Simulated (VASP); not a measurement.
# La2CdNi2 (Cmmm) in VASP: single point with PBEsol

Aim: the single point of La2CdNi2 with PBEsol.

Program: VASP 6.6.1. These are calculated values, not measurements. Logs are shortened: lines on timing, memory, paths and dates and some standing lists are left out, and cuts for length are marked.

### 1 The cell of the first run

Symmetry: Cmmm, No. 65, orthorhombic system. The conventional cell has a = 4.002 Å, b = 14.468 Å, c = 3.797 Å, α = 90.00°, β = 90.00°, γ = 90.00°. Cd (site symmetry mmm) has 2 Ni at 2.87 Å and 8 La at 3.41 Å and 2 Cd at 3.80 Å within 3.8 Å. Within 3.8 Å of La (site symmetry m2m) lie 6 Ni at 2.89 to 3.03 Å and 4 Cd at 3.41 Å and 4 La at 3.78 to 3.80 Å. Within 3.3 Å of Ni (site symmetry m2m) lie 2 Ni at 2.50 Å and 1 Cd at 2.87 Å and 6 La at 2.89 to 3.03 Å.

### 2 Single point, PBEsol

INCAR

```
SYSTEM = La2CdNi2
ALGO     = Fast           ! electronic algorithm
EDIFF    = 1E-7           ! SCF threshold, eV
ENCUT    = 520            ! plane-wave cutoff, eV
GGA      = PS             ! functional
ISIF     = 2              ! what is computed and relaxed
ISMEAR   = 0              ! smearing method
LASPH    = .True.         ! aspherical terms in the spheres
LCHARG   = .False.        ! write CHGCAR
LREAL    = .False.        ! projectors in reciprocal space
LWAVE    = .False.        ! write WAVECAR
NBANDS   = 35             ! bands
NELM     = 100            ! most SCF steps
PREC     = Accurate       ! precision mode
SIGMA    = 0.05           ! smearing width, eV
```

KPOINTS

```
k-points
0
Gamma
  8 8 8
  0 0 0
```

POSCAR

```
La2CdNi2
1.0
    2.0008174516     -7.2340588887      0.0000000000
    2.0008174516      7.2340588887      0.0000000000
    0.0000000000      0.0000000000      3.7968240451
Cd La Ni
1 2 2
Direct
    0.0000000000      0.0000000000      0.0000000000
    0.6391125414      0.3608874586      0.5000000000
    0.3608874586      0.6391125414      0.5000000000
    0.8019597009      0.1980402991      0.0000000000
    0.1980402991      0.8019597009      0.0000000000
```

Potentials or basis: VASP PAW PBE potentials, release 64 (Cd, La, Ni).

Command:

```bash
$ cat potpaw_PBE.64/Cd/POTCAR potpaw_PBE.64/La/POTCAR potpaw_PBE.64/Ni/POTCAR > POTCAR
$ mpirun -np 1 vasp_std > vasp.out
```

OUTCAR:

```text
SYSTEM = La2CdNi2
   EDIFF = 1E-7
   ENCUT = 520
   GGA = PS
   ISIF = 2
   ISMEAR = 0
   LASPH = .True.
   LREAL = .False.
   NELM = 100
   PREC = Accurate

 ion  position               nearest neighbor table
   1  0.000  0.000  0.000-   4 2.87   5 2.87   3 3.41   3 3.41   2 3.41   2 3.41   2 3.41   2 3.41
                             3 3.41   3 3.41
   2  0.639  0.361  0.500-   5 2.89   5 2.89   5 2.89   5 2.89   4 3.03   4 3.03   1 3.41   1 3.41
                             1 3.41   1 3.41
   3  0.361  0.639  0.500-   4 2.89   4 2.89   4 2.89   4 2.89   5 3.03   5 3.03   1 3.41   1 3.41
                             1 3.41   1 3.41
   4  0.802  0.198  0.000-   5 2.50   5 2.50   1 2.87   3 2.89   3 2.89   3 2.89   3 2.89   2 3.03
                             2 3.03
   5  0.198  0.802  0.000-   4 2.50   4 2.50   1 2.87   2 2.89   2 2.89   2 2.89   2 2.89   3 3.03
                             3 3.03

  LATTYP: Found a base centered orthorhombic cell.
 ALAT       =     4.0016349032
 B/A-ratio  =     3.6155516751
 C/A-ratio  =     0.9488182048

  Lattice vectors:

 A1 = (   2.0008174516,  -7.2340588887,   0.0000000000)
 A2 = (   2.0008174516,   7.2340588887,   0.0000000000)
 A3 = (   0.0000000000,   0.0000000000,   3.7968240451)

Analysis of symmetry for initial positions (statically):
=====================================================================
 Subroutine PRICEL returns:
 Original cell was already a primitive cell.

 Routine SETGRP: Setting up the symmetry group for a
 base centered orthorhombic supercell.

 Subroutine GETGRP returns: Found  8 space group operations
 (whereof  8 operations were pure point group operations)
 out of a pool of  8 trial point group operations.

The static configuration has the point symmetry D_2h.

Analysis of symmetry for dynamics (positions and initial velocities):
=====================================================================
 Subroutine PRICEL returns:
 Original cell was already a primitive cell.

 Routine SETGRP: Setting up the symmetry group for a
 base centered orthorhombic supercell.

 Subroutine GETGRP returns: Found  8 space group operations
 (whereof  8 operations were pure point group operations)
 out of a pool of  8 trial point group operations.

The dynamic configuration has the point symmetry D_2h.

 Subroutine INISYM returns: Found  8 space group operations
 (whereof  8 operations are pure point group operations),
 and found     1 'primitive' translations

----------------------------------------------------------------------------------------

                                     Primitive cell

  volume of cell :     109.9107

  direct lattice vectors                    reciprocal lattice vectors
     2.000817452 -7.234058889  0.000000000     0.249897860 -0.069117491  0.000000000
     2.000817452  7.234058889  0.000000000     0.249897860  0.069117491  0.000000000
     0.000000000  0.000000000  3.796824045     0.000000000  0.000000000  0.263378020

  length of vectors
     7.505656432  7.505656432  3.796824045     0.259280096  0.259280096  0.263378020

  position of ions in fractional coordinates (direct lattice)
     0.000000000  0.000000000  0.000000000
     0.639112541  0.360887459  0.500000000
     0.360887459  0.639112541  0.500000000
     0.801959701  0.198040299  0.000000000
     0.198040299  0.801959701  0.000000000

  ion indices of the primitive-cell ions
   primitive index   ion index
                 1           1
                 2           2
                 3           3
                 4           4
                 5           5

----------------------------------------------------------------------------------------

 KPOINTS: k-points

Automatic generation of k-mesh.
 Grid dimensions read from file:
 generate k-points for:    8    8    8

 Generating k-lattice:

  Cartesian coordinates                     Fractional coordinates (reciprocal lattice)
     0.031237233 -0.008639686  0.000000000     0.125000000  0.000000000  0.000000000
     0.031237233  0.008639686  0.000000000     0.000000000  0.125000000  0.000000000
     0.000000000  0.000000000  0.032922253     0.000000000  0.000000000  0.125000000

  Length of vectors
     0.032410012  0.032410012  0.032922253

  Shift w.r.t. Gamma in fractional coordinates (k-lattice)
     0.000000000  0.000000000  0.000000000

 Subroutine IBZKPT returns following result:
 ===========================================

 Found    105 irreducible k-points:

 Following reciprocal coordinates:
            Coordinates               Weight
  0.000000  0.000000  0.000000      1.000000
  0.125000  0.000000  0.000000      4.000000
  0.250000  0.000000  0.000000      4.000000
  0.375000  0.000000  0.000000      4.000000
  0.500000  0.000000  0.000000      2.000000
  0.125000  0.125000  0.000000      2.000000
[... 16 lines left out ...]
  0.125000  0.000000  0.125000      8.000000
  0.250000  0.000000  0.125000      8.000000
 [... further k-points ...]
   k-points           NKPTS =    105   k-points in BZ     NKDIM =    105   number of bands    NBANDS=     35
   number of dos      NEDOS =    301   number of ions     NIONS =      5
   total plane-waves  NPLWV =  87808
   dimension x,y,z NGX =    56 NGY =   56 NGZ =   28
   dimension x,y,z NGXF=   112 NGYF=  112 NGZF=   56
   ions per type =               1   2   2
   NGX,Y,Z   is equivalent  to a cutoff of  12.40, 12.40, 12.26 a.u.
   NGXF,Y,Z  is equivalent  to a cutoff of  24.81, 24.81, 24.52 a.u.
 SYSTEM =  La2CdNi2
   PREC   = accura    normal or accurate (medium, high low for compatibility)
   ISTART =      0    job   : 0-new  1-cont  2-samecut
   ICHARG =      2    charge: 1-file 2-atom 10-const
   ISPIN  =      1    spin polarized calculation?
   LNONCOLLINEAR =      F non collinear calculations
   LSORBIT =      F    spin-orbit coupling
   LASPH  =      T    aspherical Exc in radial PAW
   ENCUT  =  520.0 eV  38.22 Ry    6.18 a.u.  13.96 13.96  7.06*2*pi/ulx,y,z
   NELM   =    100;   NELMIN=  2; NELMDL= -5     # of ELM steps
   EDIFF  = 0.1E-06   stopping-criterion for ELM
   LREAL  =      F    real-space projection
   EDIFFG = 0.1E-05   stopping-criterion for IOM
   NSW    =      0    number of steps for IOM
   IBRION =     -1    ionic relax: 0-MD 1-quasi-New 2-CG
   NFREE  =      0    steps in history (QN), initial steepest desc. (CG)
   ISIF   =      2    stress and relaxation
   ISYM   =      2    0-nonsym 1-usesym 2-fastsym
   POTIM  = 0.5000    time-step for ionic-motion
   TEBEG  =    0.0;   TEEND  =   0.0 temperature during run
   PSTRESS=    0.0 pullay stress
   NELECT =      54.0000    total number of electrons
   NUPDOWN=      -1.0000    fix difference up-down
   EMIN   =  10.00;   EMAX   =-10.00  energy-range for DOS
   EFERMI =   0.00;   METHOD = LEGACY
   ISMEAR =     0;   SIGMA  =   0.05  broadening in eV -4-tet -1-fermi 0-gaus
   EFERMI_NEDOS =   21; number of points for ismear=-14 and -15
   IALGO  =     68    algorithm
   IMIX   =      4    mixing-type and parameters
     AMIX     =   0.40;   BMIX     =  1.00
     AMIX_MAG =   1.60;   BMIX_MAG =  1.00
  volume/ion in A,a.u.               =      21.98       148.34
  Fermi-wavevector in a.u.,A,eV,Ry     =   1.291793  2.441134 22.704421  1.668728
  Thomas-Fermi vector in A             =   2.423540
   LORBIT       =      0    0 simple, 1 ext, 2 COOP (PROOUT), +10 PAW based schemes
   GGA     = PS    functional components
   LHFCALC =     F    Hartree Fock is set to
   AEXX    =    0.0000 exact exchange contribution
   IVDW    =     0    specifies the selected vdW correction
   LEPSILON=     F    determine dielectric tensor
   LRPA    =     F    only Hartree local field effects (RPA)
 non-spin polarized calculation
 RMM-DIIS sequential band-by-band and
 Gauss-broadening in eV      SIGMA  =   0.05
  energy-cutoff  :      520.00
  volume of cell :      109.91
 maximum number of plane-waves:      2988
   NGX = 27   NGY = 27   NGZ = 15

 number of electron      53.9999995 magnetization

 Free energy of the ion-electron system (eV)
  ---------------------------------------------------
  ext. energy  EPLUGINS =         0.00000000
  ---------------------------------------------------
  free energy    TOTEN  =       -25.95675643 eV

  energy without entropy =      -25.95081404  energy(sigma->0) =      -25.95378523

 E-fermi :   7.5803     XC(G=0): -10.9851

 val. band max:        7.5704424087   @ k =  -0.3750   0.3750   0.5000
 cond. band min:       7.5863208512   @ k =  -0.3750   0.1250   0.2500
 fundamental gap:      0.0158784425
 Fermi energy:         7.5802652073

 k-point     1 :       0.0000    0.0000    0.0000
  band No.  band energies     occupation
      1     -24.7389      2.00000
      2     -24.6559      2.00000
      3      -9.0034      2.00000
      4      -8.3767      2.00000
      5      -8.2412      2.00000
      6      -8.2017      2.00000
[... 27 lines left out ...]
     34       9.9715      0.00000
     35      10.0177      0.00000

 k-point     2 :       0.1250    0.0000    0.0000
  band No.  band energies     occupation
      1     -24.7305      2.00000
      2     -24.6537      2.00000
      3      -8.9757      2.00000
      4      -8.4741      2.00000
      5      -8.3253      2.00000
      6      -8.1948      2.00000
[... 27 lines left out ...]
     34      10.0005      0.00000
     35      10.0633      0.00000

 k-point     3 :       0.2500    0.0000    0.0000
  band No.  band energies     occupation
      1     -24.7091      2.00000
      2     -24.6495      2.00000
      3      -8.9240      2.00000
      4      -8.6819      2.00000
      5      -8.4890      2.00000
      6      -8.2201      2.00000
[... 27 lines left out ...]
     34       9.9531      0.00000
     35      10.1606      0.00000

 k-point     4 :       0.3750    0.0000    0.0000
  band No.  band energies     occupation
      1     -24.6837      2.00000
      2     -24.6491      2.00000
      3      -8.9386      2.00000
      4      -8.8775      2.00000
      5      -8.5394      2.00000
      6      -8.2866      2.00000
[... 27 lines left out ...]
     34       9.9683      0.00000
     35      10.2874      0.00000

 k-point     5 :       0.5000    0.0000    0.0000
  band No.  band energies     occupation
      1     -24.6685      2.00000
      2     -24.6536      2.00000
      3      -8.9654      2.00000
      4      -8.9651      2.00000
      5      -8.5021      2.00000
      6      -8.3388      2.00000
[... 638 lines left out ...]
 k-point    22 :       0.0000    0.0000    0.1250
  band No.  band energies     occupation
      1     -24.7291      2.00000
      2     -24.6471      2.00000
      3      -8.9815      2.00000
      4      -8.3669      2.00000
      5      -8.3411      2.00000
      6      -8.2325      2.00000
[... 27 lines left out ...]
     34      10.0040      0.00000
     35      10.2376      0.00000

 k-point    23 :       0.1250    0.0000    0.1250
  band No.  band energies     occupation
      1     -24.7209      2.00000
      2     -24.6449      2.00000
      3      -8.9547      2.00000
      4      -8.4633      2.00000
      5      -8.3400      2.00000
      6      -8.3043      2.00000
[... 27 lines left out ...]
     34      10.0029      0.00000
     35      10.0753      0.00000

 k-point    24 :       0.2500    0.0000    0.1250
  band No.  band energies     occupation
      1     -24.6998      2.00000
      2     -24.6409      2.00000
      3      -8.9040      2.00000
      4      -8.6671      2.00000
      5      -8.4763      2.00000
      6      -8.3022      2.00000
[... 27 lines left out ...]
     34      10.0943      0.00000
     35      10.2786      0.00000

 [... further k-points ...]

------------------------ aborting loop because EDIFF is reached ----------------------------------------

  FORCE on cell =-STRESS in cart. coord.  units (eV):
  Direction    XX          YY          ZZ          XY          YZ          ZX
  --------------------------------------------------------------------------------------
  -------------------------------------------------------------------------------------
  Total        0.0509649      0.0659856     -0.0029107      0.0000000      0.0000000      0.0000000
  in kB        0.7429202      0.9618774     -0.0424296      0.0000000      0.0000000      0.0000000
  external PRESSURE =       0.5541227 kB  Pullay stress =       0.0000000 kB

 VOLUME and BASIS-vectors are now :
 -----------------------------------------------------------------------------
  energy-cutoff  :      520.00
  volume of cell :      109.91
      direct lattice vectors                 reciprocal lattice vectors
     2.000817452 -7.234058889  0.000000000     0.249897860 -0.069117491  0.000000000
     2.000817452  7.234058889  0.000000000     0.249897860  0.069117491  0.000000000
     0.000000000  0.000000000  3.796824045     0.000000000  0.000000000  0.263378020

 POSITION                                       TOTAL-FORCE (eV/Angst)
 -----------------------------------------------------------------------------------
      0.00000      0.00000      0.00000        -0.000000     -0.000000     -0.000000
      2.00082     -2.01270      1.89841         0.000000      0.001089     -0.000000
      2.00082      2.01270      1.89841         0.000000     -0.001089     -0.000000
      2.00082     -4.36879      0.00000         0.000000      0.007459     -0.000000
      2.00082      4.36879      0.00000         0.000000     -0.007459      0.000000
 -----------------------------------------------------------------------------------
    total drift:                               -0.000000     -0.000000      0.000000

  FREE ENERGIE OF THE ION-ELECTRON SYSTEM (eV)
  ---------------------------------------------------
  free  energy   TOTEN  =       -25.9567564316 eV

  energy  without entropy=      -25.9508140350  energy(sigma->0) =      -25.95378523
```

Run time: 45 min. Hardware: 1 thread of Intel Xeon Platinum 8124M at 3.00GHz (Skylake/Cascade Lake), shared host; peak memory 0.62 GiB.

What came out:

| Property | Result |
| --- | --- |
| Free energy | -25.9568 eV |
| Pressure | 0.1 GPa |
| Largest force | 0.007 eV/Å |
| Band gap on the k mesh | zero (bands 27 and 28 overlap by 0.87 eV) |

Forces on the atoms (eV/Å):
```
Cd   0.000  0.000  0.000
La   0.000  0.001  0.000
La   0.000 -0.001  0.000
Ni   0.000  0.007  0.000
Ni   0.000 -0.007  0.000
```

Caveat: the PAW data sets were made with another functional, which shifts forces and pressure a little; spin-orbit coupling is left out, which moves the levels of the heavy elements. Spin polarisation is off, so any magnetic state and its effect on volume and gap are missing.
